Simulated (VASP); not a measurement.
All rows change the cell; the cell of one of them follows. The structure is cubic, space group Pm-3m (No. 221). Conventional cell: a = 5.576 Å, b = 5.576 Å, c = 5.576 Å, α = 90.00°, β = 90.00°, γ = 90.00°. Ba (site symmetry 4/mmm) has 8 Ba at 3.94 Å and 4 Hg at 3.94 Å as nearest neighbours. Hg (site symmetry m-3m) has 12 Ba at 3.94 Å as nearest neighbours. The cell comes from a database or a generator and needn't be the stable form of this composition.

```csv
potentials or basis,cell,k mesh,further INCAR settings,gap on the mesh (eV),pressure (GPa)
"VASP PAW PBE potentials, release 64 (Ba_sv, Hg)","Sr replaced by Ba, lengths x 1.050, strained and moved within the space group",4 × 4 × 4,ALGO = Fast; EDIFF = 1e-07; NBANDS = 29,none,1.1
"VASP PAW PBE potentials, release 64 (Sr_sv, Hg)",strained and moved within a subgroup,8 × 8 × 8,ALGO = Fast; EDIFF = 1e-07; NBANDS = 29,none,0.3
"VASP PAW PBE potentials, release 64 (Sr_sv, Hg)",strained and moved within the space group,8 × 8 × 8,ALGO = Fast; EDIFF = 1e-06; NBANDS = 29,none,0.0
"VASP PAW PBE potentials, release 64 (Ba_sv, Hg)","Sr replaced by Ba, lengths x 1.050, strained and moved within the space group",8 × 8 × 8,ALGO = Fast; EDIFF = 1e-06; NBANDS = 29,none,(a)
```

Alike in all rows: task single point; level PBE; no spin polarisation; cutoff (eV) 520; smearing gaussian 0.1 eV.

Problem. Estimate the missing entries.

Solution. (a) 0.9.

A k mesh can miss the band edges, and the runs leave out spin-orbit coupling on Ba, Hg.

A gap of «none» marks a metal or a gap under the smearing width.

Run times: 4 timed runs behind this (PBE single point; inputs of 4 atoms) took 28 s to 4.3 min of wall time each, on one MPI rank of Intel Xeon 6975P-C (Granite Rapids). Launch command: `mpirun -np 1 vasp_std > vasp.out`. The hosts were shared with other jobs.
